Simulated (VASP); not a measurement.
# Ca3Pb (Pm-3m) in VASP: a series of runs

The runs below take Ca3Pb through single point, with LDA, BLYP, PBEsol.

Everything below comes from runs of VASP 6.6.1. Logs are shortened: lines on timing, memory, paths and dates and some standing lists are left out, and cuts for length are marked.

### 1 The cell of the first run

It takes space group Pm-3m (No. 221, cubic). Conventional cell: a = 5.050 Å, b = 5.050 Å, c = 5.050 Å, α = 90.00°, β = 90.00°, γ = 90.00°. Ca (site symmetry 4/mmm) has 8 Ca at 3.57 Å and 4 Pb at 3.57 Å within 4.7 Å. Pb (site symmetry m-3m) has 12 Ca at 3.57 Å within 4.7 Å.

### 2 Single point, LDA

The input, INCAR:

```
  PREC = Accurate
  ENCUT = 520
  EDIFF = 1E-6
  ISMEAR = 1
  SIGMA = 0.05
  LREAL = F
  LASPH = T
  NELM = 80
  ALGO = Normal
  ISIF = 2
  LWAVE = F
  LCHARG = F
  NBANDS = 30
```

The input, KPOINTS:

```
Automatic mesh
0
Gamma
  4 4 4
```

The input, POSCAR:

```
Ca3Pb
1.0
    5.0498575600      0.0000000000      0.0000000000
    0.0000000000      5.0498575600      0.0000000000
    0.0000000000      0.0000000000      5.0498575600
Ca Pb
3 1
Direct
    0.0000000000      0.5000000000      0.5000000000
    0.5000000000      0.5000000000      0.0000000000
    0.5000000000      0.0000000000      0.5000000000
    0.0000000000      0.0000000000      0.0000000000
```

Potentials or basis: VASP PAW LDA potentials, release 64 (Ca_sv, Pb_d).

The run is started by

```console
$ cat potpaw_LDA.64/Ca_sv/POTCAR potpaw_LDA.64/Pb_d/POTCAR > POTCAR
$ mpirun -np 1 vasp_std > vasp.out
```

OUTCAR:

```text
PREC = Accurate
   ENCUT = 520
   EDIFF = 1E-6
   ISMEAR = 1
   LREAL = F
   LASPH = T
   NELM = 80
   ISIF = 2

 ion  position               nearest neighbor table
   1  0.000  0.500  0.500-   4 3.57   4 3.57   4 3.57   4 3.57
   2  0.500  0.500  0.000-   4 3.57   4 3.57   4 3.57   4 3.57
   3  0.500  0.000  0.500-   4 3.57   4 3.57   4 3.57   4 3.57
   4  0.000  0.000  0.000-   1 3.57   2 3.57   3 3.57   1 3.57   3 3.57   1 3.57   2 3.57   1 3.57
                             2 3.57   3 3.57   3 3.57   2 3.57

  LATTYP: Found a simple cubic cell.
 ALAT       =     5.0498575600

  Lattice vectors:

 A1 = (   5.0498575600,   0.0000000000,   0.0000000000)
 A2 = (   0.0000000000,   5.0498575600,   0.0000000000)
 A3 = (   0.0000000000,   0.0000000000,   5.0498575600)

Analysis of symmetry for initial positions (statically):
=====================================================================
 Subroutine PRICEL returns:
 Original cell was already a primitive cell.

 Routine SETGRP: Setting up the symmetry group for a
 simple cubic supercell.

 Subroutine GETGRP returns: Found 48 space group operations
 (whereof 48 operations were pure point group operations)
 out of a pool of 48 trial point group operations.

The static configuration has the point symmetry O_h .

Analysis of symmetry for dynamics (positions and initial velocities):
=====================================================================
 Subroutine PRICEL returns:
 Original cell was already a primitive cell.

 Routine SETGRP: Setting up the symmetry group for a
 simple cubic supercell.

 Subroutine GETGRP returns: Found 48 space group operations
 (whereof 48 operations were pure point group operations)
 out of a pool of 48 trial point group operations.

The dynamic configuration has the point symmetry O_h .

 Subroutine INISYM returns: Found 48 space group operations
 (whereof 48 operations are pure point group operations),
 and found     1 'primitive' translations

----------------------------------------------------------------------------------------

                                     Primitive cell

  volume of cell :     128.7767

  direct lattice vectors                    reciprocal lattice vectors
     5.049857560  0.000000000  0.000000000     0.198025387  0.000000000  0.000000000
     0.000000000  5.049857560  0.000000000     0.000000000  0.198025387  0.000000000
     0.000000000  0.000000000  5.049857560     0.000000000  0.000000000  0.198025387

  length of vectors
     5.049857560  5.049857560  5.049857560     0.198025387  0.198025387  0.198025387

  position of ions in fractional coordinates (direct lattice)
     0.000000000  0.500000000  0.500000000
     0.500000000  0.500000000  0.000000000
     0.500000000  0.000000000  0.500000000
     0.000000000  0.000000000  0.000000000

  ion indices of the primitive-cell ions
   primitive index   ion index
                 1           1
                 2           2
                 3           3
                 4           4

----------------------------------------------------------------------------------------

 KPOINTS: Automatic mesh

Automatic generation of k-mesh.
 Grid dimensions read from file:
 generate k-points for:    4    4    4

 Generating k-lattice:

  Cartesian coordinates                     Fractional coordinates (reciprocal lattice)
     0.049506347  0.000000000  0.000000000     0.250000000  0.000000000  0.000000000
     0.000000000  0.049506347  0.000000000     0.000000000  0.250000000  0.000000000
     0.000000000  0.000000000  0.049506347     0.000000000  0.000000000  0.250000000

  Length of vectors
     0.049506347  0.049506347  0.049506347

  Shift w.r.t. Gamma in fractional coordinates (k-lattice)
     0.000000000  0.000000000  0.000000000

 Subroutine IBZKPT returns following result:
 ===========================================

 Found     10 irreducible k-points:

 Following reciprocal coordinates:
            Coordinates               Weight
  0.000000  0.000000  0.000000      1.000000
  0.250000  0.000000  0.000000      6.000000
  0.500000  0.000000  0.000000      3.000000
  0.250000  0.250000  0.000000     12.000000
  0.500000  0.250000  0.000000     12.000000
  0.500000  0.500000  0.000000      3.000000
  0.250000  0.250000  0.250000      8.000000
  0.500000  0.250000  0.250000     12.000000
  0.500000  0.500000  0.250000      6.000000
  0.500000  0.500000  0.500000      1.000000
   k-points           NKPTS =     10   k-points in BZ     NKDIM =     10   number of bands    NBANDS=     30
   number of dos      NEDOS =    301   number of ions     NIONS =      4
   total plane-waves  NPLWV =  64000
   dimension x,y,z NGX =    40 NGY =   40 NGZ =   40
   dimension x,y,z NGXF=    80 NGYF=   80 NGZF=   80
   ions per type =               3   1
   NGX,Y,Z   is equivalent  to a cutoff of  13.17, 13.17, 13.17 a.u.
   NGXF,Y,Z  is equivalent  to a cutoff of  26.34, 26.34, 26.34 a.u.
 SYSTEM =  unknown system
   PREC   = accura    normal or accurate (medium, high low for compatibility)
   ISTART =      0    job   : 0-new  1-cont  2-samecut
   ICHARG =      2    charge: 1-file 2-atom 10-const
   ISPIN  =      1    spin polarized calculation?
   LNONCOLLINEAR =      F non collinear calculations
   LSORBIT =      F    spin-orbit coupling
   LASPH  =      T    aspherical Exc in radial PAW
   ENCUT  =  520.0 eV  38.22 Ry    6.18 a.u.   9.39  9.39  9.39*2*pi/ulx,y,z
   NELM   =     80;   NELMIN=  2; NELMDL= -5     # of ELM steps
   EDIFF  = 0.1E-05   stopping-criterion for ELM
   LREAL  =      F    real-space projection
   EDIFFG = 0.1E-04   stopping-criterion for IOM
   NSW    =      0    number of steps for IOM
   IBRION =     -1    ionic relax: 0-MD 1-quasi-New 2-CG
   NFREE  =      0    steps in history (QN), initial steepest desc. (CG)
   ISIF   =      2    stress and relaxation
   ISYM   =      2    0-nonsym 1-usesym 2-fastsym
   POTIM  = 0.5000    time-step for ionic-motion
   TEBEG  =    0.0;   TEEND  =   0.0 temperature during run
   PSTRESS=    0.0 pullay stress
   NELECT =      44.0000    total number of electrons
   NUPDOWN=      -1.0000    fix difference up-down
   EMIN   =  10.00;   EMAX   =-10.00  energy-range for DOS
   EFERMI =   0.00;   METHOD = LEGACY
   ISMEAR =     1;   SIGMA  =   0.05  broadening in eV -4-tet -1-fermi 0-gaus
   EFERMI_NEDOS =   21; number of points for ismear=-14 and -15
   IALGO  =     38    algorithm
   IMIX   =      4    mixing-type and parameters
     AMIX     =   0.40;   BMIX     =  1.00
     AMIX_MAG =   1.60;   BMIX_MAG =  1.00
  volume/ion in A,a.u.               =      32.19       217.26
  Fermi-wavevector in a.u.,A,eV,Ry     =   1.144493  2.162779 17.821795  1.309865
  Thomas-Fermi vector in A             =   2.281185
   LORBIT       =      0    0 simple, 1 ext, 2 COOP (PROOUT), +10 PAW based schemes
   GGA     = CA    functional components
   LHFCALC =     F    Hartree Fock is set to
   AEXX    =    0.0000 exact exchange contribution
   IVDW    =     0    specifies the selected vdW correction
   LEPSILON=     F    determine dielectric tensor
   LRPA    =     F    only Hartree local field effects (RPA)
 non-spin polarized calculation
 Methfessel and Paxton  Order N= 1 SIGMA  =   0.05
  energy-cutoff  :      520.00
  volume of cell :      128.78
 maximum number of plane-waves:      3495
 NGX is ok and might be reduce to    40
   NGX = 19   NGY = 19   NGZ = 19

 number of electron      43.9999995 magnetization

 Free energy of the ion-electron system (eV)
  ---------------------------------------------------
  ext. energy  EPLUGINS =         0.00000000
  ---------------------------------------------------
  free energy    TOTEN  =       -12.64513022 eV

  energy without entropy =      -12.64471567  energy(sigma->0) =      -12.64499204

 E-fermi :   3.4527     XC(G=0):  -9.1743

 val. band max:        3.3344773158   @ k =   0.5000   0.2500   0.2500
 cond. band min:       3.4635492895   @ k =   0.0000   0.0000   0.0000
 fundamental gap:      0.1290719737
 Fermi energy:         3.4526628928

 k-point     1 :       0.0000    0.0000    0.0000
  band No.  band energies     occupation
      1     -37.4624      2.00000
      2     -37.4142      2.00000
      3     -37.4142      2.00000
      4     -18.8774      2.00000
      5     -18.8774      2.00000
      6     -18.8774      2.00000
[... 22 lines left out ...]
     29       6.9893      0.00000
     30       6.9893      0.00000

 k-point     2 :       0.2500    0.0000    0.0000
  band No.  band energies     occupation
      1     -37.4563      2.00000
      2     -37.4203      2.00000
      3     -37.4141      2.00000
      4     -18.8581      2.00000
      5     -18.8581      2.00000
      6     -18.8463      2.00000
[... 22 lines left out ...]
     29       6.6772      0.00000
     30       7.0546      0.00000

 k-point     3 :       0.5000    0.0000    0.0000
  band No.  band energies     occupation
      1     -37.4463      2.00000
      2     -37.4302      2.00000
      3     -37.4141      2.00000
      4     -18.8320      2.00000
      5     -18.8320      2.00000
      6     -18.7777      2.00000
[... 22 lines left out ...]
     29       6.3270      0.00000
     30       6.6747      0.00000

 k-point     4 :       0.2500    0.2500    0.0000
  band No.  band energies     occupation
      1     -37.4508      2.00000
      2     -37.4221      2.00000
      3     -37.4176      2.00000
      4     -18.8702      2.00000
      5     -18.8374      2.00000
      6     -18.8020      2.00000
[... 154 lines left out ...]
     29       6.5047      0.00000
     30       6.6593      0.00000

 k-point     9 :       0.5000    0.5000    0.2500
  band No.  band energies     occupation
      1     -37.4300      2.00000
      2     -37.4300      2.00000
      3     -37.4300      2.00000
      4     -18.9194      2.00000
      5     -18.8591      2.00000
      6     -18.8264      2.00000
[... 22 lines left out ...]
     29       6.5477      0.00000
     30       6.5712      0.00000

 k-point    10 :       0.5000    0.5000    0.5000
  band No.  band energies     occupation
      1     -37.4300      2.00000
      2     -37.4300      2.00000
      3     -37.4300      2.00000
      4     -18.9590      2.00000
      5     -18.8577      2.00000
      6     -18.8577      2.00000
[... 22 lines left out ...]
     29       6.4618      0.00000
     30       6.7640      0.00000

------------------------ aborting loop because EDIFF is reached ----------------------------------------

  FORCE on cell =-STRESS in cart. coord.  units (eV):
  Direction    XX          YY          ZZ          XY          YZ          ZX
  --------------------------------------------------------------------------------------
  -------------------------------------------------------------------------------------
  Total       -2.0668507     -2.0668507     -2.0668507      0.0000000      0.0000000     -0.0000000
  in kB      -25.7147500    -25.7147500    -25.7147500      0.0000000      0.0000000     -0.0000000
  external PRESSURE =     -25.7147500 kB  Pullay stress =       0.0000000 kB

 VOLUME and BASIS-vectors are now :
 -----------------------------------------------------------------------------
  energy-cutoff  :      520.00
  volume of cell :      128.78
      direct lattice vectors                 reciprocal lattice vectors
     5.049857560  0.000000000  0.000000000     0.198025387  0.000000000  0.000000000
     0.000000000  5.049857560  0.000000000     0.000000000  0.198025387  0.000000000
     0.000000000  0.000000000  5.049857560     0.000000000  0.000000000  0.198025387

 POSITION                                       TOTAL-FORCE (eV/Angst)
 -----------------------------------------------------------------------------------
      0.00000      2.52493      2.52493         0.000000      0.000000      0.000000
      2.52493      2.52493      0.00000         0.000000      0.000000      0.000000
      2.52493      0.00000      2.52493         0.000000      0.000000      0.000000
      0.00000      0.00000      0.00000         0.000000      0.000000      0.000000
 -----------------------------------------------------------------------------------
    total drift:                               -0.000000     -0.000000     -0.000000

  FREE ENERGIE OF THE ION-ELECTRON SYSTEM (eV)
  ---------------------------------------------------
  free  energy   TOTEN  =       -12.6451302182 eV

  energy  without entropy=      -12.6447156728  energy(sigma->0) =      -12.64499204
```

Run time: 16 s. Hardware: 1 thread of Intel Xeon Platinum 8559C (Emerald Rapids), shared host; peak memory 0.21 GiB.

Results:

```
Free energy            : -12.6451 eV
Pressure               : -2.6 GPa
Band gap on the k mesh : zero (bands 22 and 23 overlap by 0.34 eV)
```

Caveat: spin-orbit coupling is left out, which moves the levels of the heavy elements.

### 3 Single point, BLYP

The input, INCAR:

```
SYSTEM = Ca3Pb
PREC = Accurate ; ENCUT = 520
EDIFF = 1E-7 ; ISMEAR = 1
SIGMA = 0.05 ; LREAL = .FALSE.
LASPH = .TRUE. ; NELM = 60
ALGO = Normal ; ISIF = 2
LWAVE = .FALSE. ; LCHARG = .FALSE.
GGA = B5 ; ALDAX = 1.0
AGGAX = 1.0 ; AGGAC = 1.0
ALDAC = 0.0 ; NBANDS = 30
```

The input, KPOINTS:

```
regular mesh
0
G
  4 4 4
  0 0 0
```

POSCAR is that of step 2.

Potentials or basis: VASP PAW PBE potentials, release 64 (Ca_sv, Pb_d).

The run is started by

```console
$ cat potpaw_PBE.64/Ca_sv/POTCAR potpaw_PBE.64/Pb_d/POTCAR > POTCAR
$ mpirun -np 1 vasp_std > vasp.out
```

OUTCAR:

```text
SYSTEM = Ca3Pb
   PREC = Accurate
   ENCUT = 520
   EDIFF = 1E-7
   ISMEAR = 1
   LREAL = .FALSE.
   LASPH = .TRUE.
   NELM = 60
   ISIF = 2
   GGA = B5

 ion  position               nearest neighbor table
   1  0.000  0.500  0.500-   4 3.57   4 3.57   4 3.57   4 3.57
   2  0.500  0.500  0.000-   4 3.57   4 3.57   4 3.57   4 3.57
   3  0.500  0.000  0.500-   4 3.57   4 3.57   4 3.57   4 3.57
   4  0.000  0.000  0.000-   1 3.57   2 3.57   3 3.57   1 3.57   3 3.57   1 3.57   2 3.57   1 3.57
                             2 3.57   3 3.57   3 3.57   2 3.57

  LATTYP: Found a simple cubic cell.
[... 513 lines left out ...]
  --------------------------------------------------------------------------------------
  -------------------------------------------------------------------------------------
  Total        0.7841209      0.7841209      0.7841209      0.0000000     -0.0000000      0.0000000
  in kB        9.7556504      9.7556504      9.7556504      0.0000000     -0.0000000      0.0000000
  external PRESSURE =       9.7556504 kB  Pullay stress =       0.0000000 kB

 VOLUME and BASIS-vectors are now :
 -----------------------------------------------------------------------------
  energy-cutoff  :      520.00
  volume of cell :      128.78
      direct lattice vectors                 reciprocal lattice vectors
     5.049857560  0.000000000  0.000000000     0.198025387  0.000000000  0.000000000
     0.000000000  5.049857560  0.000000000     0.000000000  0.198025387  0.000000000
     0.000000000  0.000000000  5.049857560     0.000000000  0.000000000  0.198025387

 POSITION                                       TOTAL-FORCE (eV/Angst)
 -----------------------------------------------------------------------------------
      0.00000      2.52493      2.52493         0.000000      0.000000      0.000000
      2.52493      2.52493      0.00000         0.000000      0.000000      0.000000
      2.52493      0.00000      2.52493         0.000000      0.000000      0.000000
      0.00000      0.00000      0.00000         0.000000      0.000000      0.000000
 -----------------------------------------------------------------------------------
    total drift:                               -0.000000      0.000000     -0.000000

  FREE ENERGIE OF THE ION-ELECTRON SYSTEM (eV)
  ---------------------------------------------------
  free  energy   TOTEN  =        -8.2837850379 eV

  energy  without entropy=       -8.2832036585  energy(sigma->0) =       -8.28359124
```

stdout:

```text
POSCAR found type information on POSCAR CaPb
 POSCAR found :  2 types and       4 ions
 scaLAPACK will be used
 -----------------------------------------------------------------------------
|                                                                             |
|                                                                             |
|     You enforced a specific xc type in the INCAR file but a different       |
|     I HOPE YOU KNOW WHAT YOU ARE DOING!                                     |
|                                                                             |
 -----------------------------------------------------------------------------

 LDA part: xc-table for (Slater(with rela. corr.)+VWN5), standard interpolation
 POSCAR, INCAR and KPOINTS ok, starting setup
 FFT: planning ... GRIDC
 FFT: planning ... GRID_SOFT
 FFT: planning ... GRID
 WAVECAR not read
 entering main loop
```

Wall time 42 s (1 thread of Intel Xeon Platinum 8559C (Emerald Rapids), shared host); peak memory 0.25 GiB.

Results:

```yaml
Free_energy: -8.2838 eV
Pressure: 1.0 GPa
Band_gap_on_the_k_mesh: zero (bands 22 and 23 overlap by 0.26 eV)
```

Caveat: the PAW data sets were made with another functional, which shifts forces and pressure a little; spin-orbit coupling is left out, which moves the levels of the heavy elements.

### 4 Single point, PBEsol

The input, INCAR:

```
PREC = Accurate ; ENCUT = 520
EDIFF = 1E-7 ; ISMEAR = 1
SIGMA = 0.05 ; LREAL = False
LASPH = True ; NELM = 60
ALGO = Normal ; ISIF = 2
LWAVE = False ; LCHARG = False
GGA = PS ; NBANDS = 30
```

The input, KPOINTS:

```
regular mesh
0
Gamma
  4 4 4
```

POSCAR is that of step 3.

The run is started by

```console
$ cat potpaw_PBE.64/Ca_sv/POTCAR potpaw_PBE.64/Pb_d/POTCAR > POTCAR
$ mpirun -np 1 vasp_std > vasp.out
```

Wall time 22 s (1 thread of Intel Xeon Platinum 8559C (Emerald Rapids), shared host); peak memory 0.25 GiB.

Results (log left out):

| Quantity | Value |
| --- | --- |
| Free energy | -12.0077 eV |
| Pressure | -1.0 GPa |
| Band gap on the k mesh | zero (bands 22 and 23 overlap by 0.29 eV) |

Levels at points of the mesh, in eV from the Fermi level:
```tsv
k point	band 19	band 20	band 21	band 22	band 23	band 24	band 25	band 26
(0.00, 0.00, 0.00)	-1.91	0.01	0.01	0.01	0.41	0.41	1.20	1.20
(0.50, 0.00, 0.00)	-3.20	-0.41	-0.41	-0.18	1.18	1.40	1.56	1.84
(0.50, 0.50, 0.00)	-2.28	-2.28	-0.83	-0.45	1.36	1.64	1.64	2.22
(0.50, 0.50, 0.50)	-1.24	-1.24	-1.24	-0.28	-0.28	-0.28	0.55	2.75
```

Caveat: the PAW data sets were made with another functional, which shifts forces and pressure a little; spin-orbit coupling is left out, which moves the levels of the heavy elements.

### 5 The runs side by side

| level | potentials or basis | gap on the mesh (eV) | pressure (GPa) |
| --- | --- | --- | --- |
| LDA | VASP PAW LDA potentials, release 64 (Ca_sv, Pb_d) | none | -2.6 |
| BLYP | VASP PAW PBE potentials, release 64 (Ca_sv, Pb_d) | none | 1.0 |
| PBEsol | VASP PAW PBE potentials, release 64 (Ca_sv, Pb_d) | none | -1.0 |

Alike in all rows: task single point; no spin polarisation; cell as given; k mesh 4 × 4 × 4; cutoff (eV) 520; smearing methfessel-paxton 0.05 eV.

Caveats: spin-orbit coupling is left out, which moves the levels of the heavy elements; the PAW data sets were made with another functional, which shifts forces and pressure a little (at least some runs).

Total energies depend on the potentials used, so only differences within one code and one set of settings carry meaning.

The gap in the log of VASP goes by the Fermi energy; the results here count the filled bands.